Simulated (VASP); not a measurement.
# SiC (P6_3mc) in VASP: single point with LDA

Aim: the single point of SiC with LDA.

Everything below comes from runs of VASP 6.6.1. Logs are shortened: lines on timing, memory, paths and dates and some standing lists are left out, and cuts for length are marked.

### Step 1. Starting point

It takes space group P6_3mc (No. 186, hexagonal). The conventional cell has a = 3.076 Å, b = 3.076 Å, c = 10.071 Å, α = 90.00°, β = 90.00°, γ = 120.00°. Si (site symmetry 3m) is surrounded by 4 C at 1.88 to 1.89 Å. Si (site symmetry 3m) is surrounded by 4 C at 1.88 to 1.89 Å. C (site symmetry 3m) has 4 Si at 1.88 to 1.89 Å as nearest neighbours. Around C (site symmetry 3m) lie 4 Si at 1.88 to 1.89 Å.

The cell is a database's computed one.

### Step 2. Single point, LDA

INCAR reads:

```
SYSTEM = SiC
  ALGO = Normal
  EDIFF = 1E-6
  ENCUT = 520
  GGA = CA
  ISIF = 2
  ISMEAR = 0
  LASPH = .True.
  LCHARG = .False.
  LREAL = .False.
  LUSENCCL = .False.
  LWAVE = .False.
  NBANDS = 26
  NELM = 80
  PREC = Accurate
  SIGMA = 0.01
```

KPOINTS reads:

```
k-points
0
Gamma
  6 6 2
  0 0 0
```

POSCAR reads:

```
SiC
1.0
    3.0756941497      0.0000000000      0.0000000000
   -1.5378470748      2.6636292679      0.0000000000
    0.0000000000      0.0000000000     10.0706464800
Si C
4 4
Direct
    0.6666666700      0.3333333300      0.9378419800
    0.3333333300      0.6666666700      0.4378419800
    0.0000000000      0.0000000000      0.6878943800
    0.0000000000      0.0000000000      0.1878943800
    0.6666666700      0.3333333300      0.7498025900
    0.3333333300      0.6666666700      0.2498025900
    0.0000000000      0.0000000000      0.5004600500
    0.0000000000      0.0000000000      0.0004600500
```

Potentials or basis: VASP PAW LDA potentials, release 64 (Si, C).

Command:

```sh
$ cat potpaw_LDA.64/Si/POTCAR potpaw_LDA.64/C/POTCAR > POTCAR
$ mpirun -np 1 vasp_std > vasp.out
```

OUTCAR:

```text
SYSTEM = SiC
   EDIFF = 1E-6
   ENCUT = 520
   GGA = CA
   ISIF = 2
   ISMEAR = 0
   LASPH = .True.
   LREAL = .False.
   NELM = 80
   PREC = Accurate

 ion  position               nearest neighbor table
   1  0.667  0.333  0.938-   8 1.88   8 1.88   8 1.88   5 1.89   3 3.08   3 3.08   3 3.08   4 3.08
                             4 3.08   4 3.08
   2  0.333  0.667  0.438-   7 1.88   7 1.88   7 1.88   6 1.89   4 3.08   4 3.08   4 3.08   3 3.08
                             3 3.08   3 3.08
   3  0.000  0.000  0.688-   5 1.88   5 1.88   5 1.88   7 1.89   1 3.08   1 3.08   1 3.08   2 3.08
                             2 3.08   2 3.08
   4  0.000  0.000  0.188-   6 1.88   6 1.88   6 1.88   8 1.89   2 3.08   2 3.08   2 3.08   1 3.08
                             1 3.08   1 3.08
   5  0.667  0.333  0.750-   3 1.88   3 1.88   3 1.88   1 1.89
   6  0.333  0.667  0.250-   4 1.88   4 1.88   4 1.88   2 1.89
   7  0.000  0.000  0.500-   2 1.88   2 1.88   2 1.88   3 1.89
   8  0.000  0.000  0.000-   1 1.88   1 1.88   1 1.88   4 1.89

  LATTYP: Found a hexagonal cell.
 ALAT       =     3.0756941497
 C/A-ratio  =     3.2742678530

  Lattice vectors:

 A1 = (   3.0756941497,   0.0000000000,   0.0000000000)
 A2 = (  -1.5378470748,   2.6636292679,   0.0000000000)
 A3 = (   0.0000000000,   0.0000000000,  10.0706464800)

Analysis of symmetry for initial positions (statically):
=====================================================================
 Subroutine PRICEL returns:
 Original cell was already a primitive cell.

 Routine SETGRP: Setting up the symmetry group for a
 hexagonal supercell.

 Subroutine GETGRP returns: Found 12 space group operations
 (whereof  6 operations were pure point group operations)
 out of a pool of 24 trial point group operations.

The static configuration has the point symmetry C_3v.
 The point group associated with its full space group is C_6v.

Analysis of symmetry for dynamics (positions and initial velocities):
=====================================================================
 Subroutine PRICEL returns:
 Original cell was already a primitive cell.

 Routine SETGRP: Setting up the symmetry group for a
 hexagonal supercell.

 Subroutine GETGRP returns: Found 12 space group operations
 (whereof  6 operations were pure point group operations)
 out of a pool of 24 trial point group operations.

The dynamic configuration has the point symmetry C_3v.
 The point group associated with its full space group is C_6v.

 Subroutine INISYM returns: Found 12 space group operations
 (whereof  6 operations are pure point group operations),
 and found     1 'primitive' translations

----------------------------------------------------------------------------------------

                                     Primitive cell

  volume of cell :      82.5039

  direct lattice vectors                    reciprocal lattice vectors
     3.075694150  0.000000000  0.000000000     0.325129857  0.187713811 -0.000000000
    -1.537847075  2.663629268  0.000000000     0.000000000  0.375427621  0.000000000
     0.000000000  0.000000000 10.070646480     0.000000000 -0.000000000  0.099298491

  length of vectors
     3.075694150  3.075694150 10.070646480     0.375427621  0.375427621  0.099298491

  position of ions in fractional coordinates (direct lattice)
     0.666666670  0.333333330  0.937841980
     0.333333330  0.666666670  0.437841980
     0.000000000  0.000000000  0.687894380
     0.000000000  0.000000000  0.187894380
     0.666666670  0.333333330  0.749802590
     0.333333330  0.666666670  0.249802590
     0.000000000  0.000000000  0.500460050
     0.000000000  0.000000000  0.000460050

  ion indices of the primitive-cell ions
   primitive index   ion index
                 1           1
                 2           2
                 3           3
                 4           4
                 5           5
                 6           6
                 7           7
                 8           8

----------------------------------------------------------------------------------------

 KPOINTS: k-points

Automatic generation of k-mesh.
 Grid dimensions read from file:
 generate k-points for:    6    6    2

 Generating k-lattice:

  Cartesian coordinates                     Fractional coordinates (reciprocal lattice)
     0.054188310  0.031285635 -0.000000000     0.166666667  0.000000000  0.000000000
     0.000000000  0.062571270  0.000000000     0.000000000  0.166666667  0.000000000
     0.000000000 -0.000000000  0.049649246     0.000000000  0.000000000  0.500000000

  Length of vectors
     0.062571270  0.062571270  0.049649246

  Shift w.r.t. Gamma in fractional coordinates (k-lattice)
     0.000000000  0.000000000  0.000000000

 Subroutine IBZKPT returns following result:
 ===========================================

 Found     14 irreducible k-points:

 Following reciprocal coordinates:
            Coordinates               Weight
  0.000000  0.000000  0.000000      1.000000
  0.166667  0.000000  0.000000      6.000000
  0.333333  0.000000  0.000000      6.000000
  0.500000  0.000000  0.000000      3.000000
  0.166667  0.166667  0.000000      6.000000
  0.333333  0.166667  0.000000     12.000000
  0.333333  0.333333  0.000000      2.000000
  0.000000  0.000000  0.500000      1.000000
  0.166667  0.000000  0.500000      6.000000
  0.333333  0.000000  0.500000      6.000000
  0.500000  0.000000  0.500000      3.000000
  0.166667  0.166667  0.500000      6.000000
  0.333333  0.166667  0.500000     12.000000
  0.333333  0.333333  0.500000      2.000000
   k-points           NKPTS =     14   k-points in BZ     NKDIM =     14   number of bands    NBANDS=     26
   number of dos      NEDOS =    301   number of ions     NIONS =      8
   total plane-waves  NPLWV =  46080
   dimension x,y,z NGX =    24 NGY =   24 NGZ =   80
   dimension x,y,z NGXF=    48 NGYF=   48 NGZF=  160
   ions per type =               4   4
   NGX,Y,Z   is equivalent  to a cutoff of  12.97, 12.97, 13.21 a.u.
   NGXF,Y,Z  is equivalent  to a cutoff of  25.94, 25.94, 26.41 a.u.
 SYSTEM =  SiC
   PREC   = accura    normal or accurate (medium, high low for compatibility)
   ISTART =      0    job   : 0-new  1-cont  2-samecut
   ICHARG =      2    charge: 1-file 2-atom 10-const
   ISPIN  =      1    spin polarized calculation?
   LNONCOLLINEAR =      F non collinear calculations
   LSORBIT =      F    spin-orbit coupling
   LASPH  =      T    aspherical Exc in radial PAW
   ENCUT  =  520.0 eV  38.22 Ry    6.18 a.u.   5.72  5.72 18.72*2*pi/ulx,y,z
   NELM   =     80;   NELMIN=  2; NELMDL= -5     # of ELM steps
   EDIFF  = 0.1E-05   stopping-criterion for ELM
   LREAL  =      F    real-space projection
   EDIFFG = 0.1E-04   stopping-criterion for IOM
   NSW    =      0    number of steps for IOM
   IBRION =     -1    ionic relax: 0-MD 1-quasi-New 2-CG
   NFREE  =      0    steps in history (QN), initial steepest desc. (CG)
   ISIF   =      2    stress and relaxation
   ISYM   =      2    0-nonsym 1-usesym 2-fastsym
   POTIM  = 0.5000    time-step for ionic-motion
   TEBEG  =    0.0;   TEEND  =   0.0 temperature during run
   PSTRESS=    0.0 pullay stress
   NELECT =      32.0000    total number of electrons
   NUPDOWN=      -1.0000    fix difference up-down
   EMIN   =  10.00;   EMAX   =-10.00  energy-range for DOS
   EFERMI =   0.00;   METHOD = LEGACY
   ISMEAR =     0;   SIGMA  =   0.01  broadening in eV -4-tet -1-fermi 0-gaus
   EFERMI_NEDOS =   21; number of points for ismear=-14 and -15
   IALGO  =     38    algorithm
   IMIX   =      4    mixing-type and parameters
     AMIX     =   0.40;   BMIX     =  1.00
     AMIX_MAG =   1.60;   BMIX_MAG =  1.00
  volume/ion in A,a.u.               =      10.31        69.60
  Fermi-wavevector in a.u.,A,eV,Ry     =   1.193897  2.256138 19.393597  1.425389
  Thomas-Fermi vector in A             =   2.329900
   LORBIT       =      0    0 simple, 1 ext, 2 COOP (PROOUT), +10 PAW based schemes
   GGA     = CA    functional components
   LHFCALC =     F    Hartree Fock is set to
   AEXX    =    0.0000 exact exchange contribution
   IVDW    =     0    specifies the selected vdW correction
   LEPSILON=     F    determine dielectric tensor
   LRPA    =     F    only Hartree local field effects (RPA)
 non-spin polarized calculation
 Gauss-broadening in eV      SIGMA  =   0.01
  energy-cutoff  :      520.00
  volume of cell :       82.50
 maximum number of plane-waves:      2248
 NGX is ok and might be reduce to    24
   NGX = 11   NGY = 11   NGZ = 37

 number of electron      32.0000000 magnetization

 Free energy of the ion-electron system (eV)
  ---------------------------------------------------
  ext. energy  EPLUGINS =         0.00000000
  ---------------------------------------------------
  free energy    TOTEN  =       -66.54490618 eV

  energy without entropy =      -66.54490618  energy(sigma->0) =      -66.54490618

 E-fermi :   8.2890     XC(G=0): -11.5664

 val. band max:        8.1689045980   @ k =   0.0000   0.0000   0.0000
 cond. band min:      10.3329443023   @ k =   0.5000   0.0000   0.0000
 fundamental gap:      2.1640397044
 Fermi energy:         8.2890220190

 k-point     1 :       0.0000    0.0000    0.0000
  band No.  band energies     occupation
      1      -7.2503      2.00000
      2      -6.0642      2.00000
      3      -6.0294      2.00000
      4      -3.6213      2.00000
      5      -0.4813      2.00000
      6       3.8025      2.00000
[... 18 lines left out ...]
     25      15.4697      0.00000
     26      16.1345      0.00000

 k-point     2 :       0.1667    0.0000    0.0000
  band No.  band energies     occupation
      1      -6.7678      2.00000
      2      -5.5981      2.00000
      3      -5.5609      2.00000
      4      -3.2171      2.00000
      5      -0.0446      2.00000
      6       3.8328      2.00000
[... 18 lines left out ...]
     25      16.1426      0.00000
[... 318 lines left out ...]
     25      16.8318      0.00000
     26      16.8318      0.00000

 k-point    14 :       0.3333    0.3333    0.5000
  band No.  band energies     occupation
      1      -2.5687      2.00000
      2      -2.5687      2.00000
      3      -2.4919      2.00000
      4      -2.4919      2.00000
      5       0.7853      2.00000
      6       0.7853      2.00000
[... 18 lines left out ...]
     25      18.3285      0.00000
     26      18.3308      0.00000

------------------------ aborting loop because EDIFF is reached ----------------------------------------

  FORCE on cell =-STRESS in cart. coord.  units (eV):
  Direction    XX          YY          ZZ          XY          YZ          ZX
  --------------------------------------------------------------------------------------
  -------------------------------------------------------------------------------------
  Total       -1.7190510     -1.7190510     -1.8090560     -0.0000000     -0.0000000      0.0000000
  in kB      -33.3829765    -33.3829765    -35.1308220     -0.0000000     -0.0000000      0.0000000
  external PRESSURE =     -33.9655917 kB  Pullay stress =       0.0000000 kB

 VOLUME and BASIS-vectors are now :
 -----------------------------------------------------------------------------
  energy-cutoff  :      520.00
  volume of cell :       82.50
      direct lattice vectors                 reciprocal lattice vectors
     3.075694150  0.000000000  0.000000000     0.325129857  0.187713811 -0.000000000
    -1.537847075  2.663629268  0.000000000     0.000000000  0.375427621  0.000000000
     0.000000000  0.000000000 10.070646480     0.000000000 -0.000000000  0.099298491

 POSITION                                       TOTAL-FORCE (eV/Angst)
 -----------------------------------------------------------------------------------
      1.53785      0.88788      9.44468        -0.000000      0.000000      0.011297
     -0.00000      1.77575      4.40935         0.000000     -0.000000      0.011297
      0.00000      0.00000      6.92754         0.000000     -0.000000      0.000556
      0.00000      0.00000      1.89222        -0.000000      0.000000      0.000556
      1.53785      0.88788      7.55100         0.000000     -0.000000     -0.006530
     -0.00000      1.77575      2.51567         0.000000      0.000000     -0.006530
      0.00000      0.00000      5.03996         0.000000     -0.000000     -0.005324
      0.00000      0.00000      0.00463        -0.000000     -0.000000     -0.005324
 -----------------------------------------------------------------------------------
    total drift:                               -0.000000     -0.000000      0.000199

  FREE ENERGIE OF THE ION-ELECTRON SYSTEM (eV)
  ---------------------------------------------------
  free  energy   TOTEN  =       -66.5449061788 eV

  energy  without entropy=      -66.5449061788  energy(sigma->0) =      -66.54490618
```

Run time: 32 s. Hardware: 1 × NVIDIA H100 80GB with 1 thread of Intel Xeon Platinum 8481C at 2.70GHz (Sapphire Rapids), shared host; peak memory 1.2 GiB.

What came out:

- Free energy: -66.5449 eV
- Pressure: -3.4 GPa
- Largest force: 0.011 eV/Å
- Band gap on the k mesh: 2.16 eV, indirect (least direct gap 3.29 eV)

Forces in eV/Å, atoms in the order of the input:
```
Si   0.000  0.000  0.011
Si   0.000  0.000  0.011
Si   0.000  0.000  0.001
Si   0.000  0.000  0.001
C    0.000  0.000 -0.007
C    0.000  0.000 -0.007
C    0.000  0.000 -0.005
C    0.000  0.000 -0.005
```

Levels at points of the mesh, in eV from the valence-band top:
```tsv
k point	band 12	band 13	band 14	band 15	band 16	band 17	band 18	band 19	band 20	band 21
(0.00, 0.00, 0.00)	-0.59	-0.59	-0.05	0.00	0.00	5.07	5.64	6.28	6.36	6.87
(0.50, 0.00, 0.00)	-2.40	-2.37	-2.22	-1.59	-1.12	2.16	2.28	4.13	4.67	5.19
(0.00, 0.00, 0.50)	-1.04	-0.21	-0.21	-0.21	-0.21	5.28	5.28	6.75	6.75	6.97
(0.50, 0.00, 0.50)	-3.03	-2.51	-2.51	-1.56	-1.56	2.57	2.57	4.12	4.12	6.04
```

A k mesh can miss the band edges. Expect the measured gap to be larger: semilocal functionals such as LDA lack the derivative discontinuity.
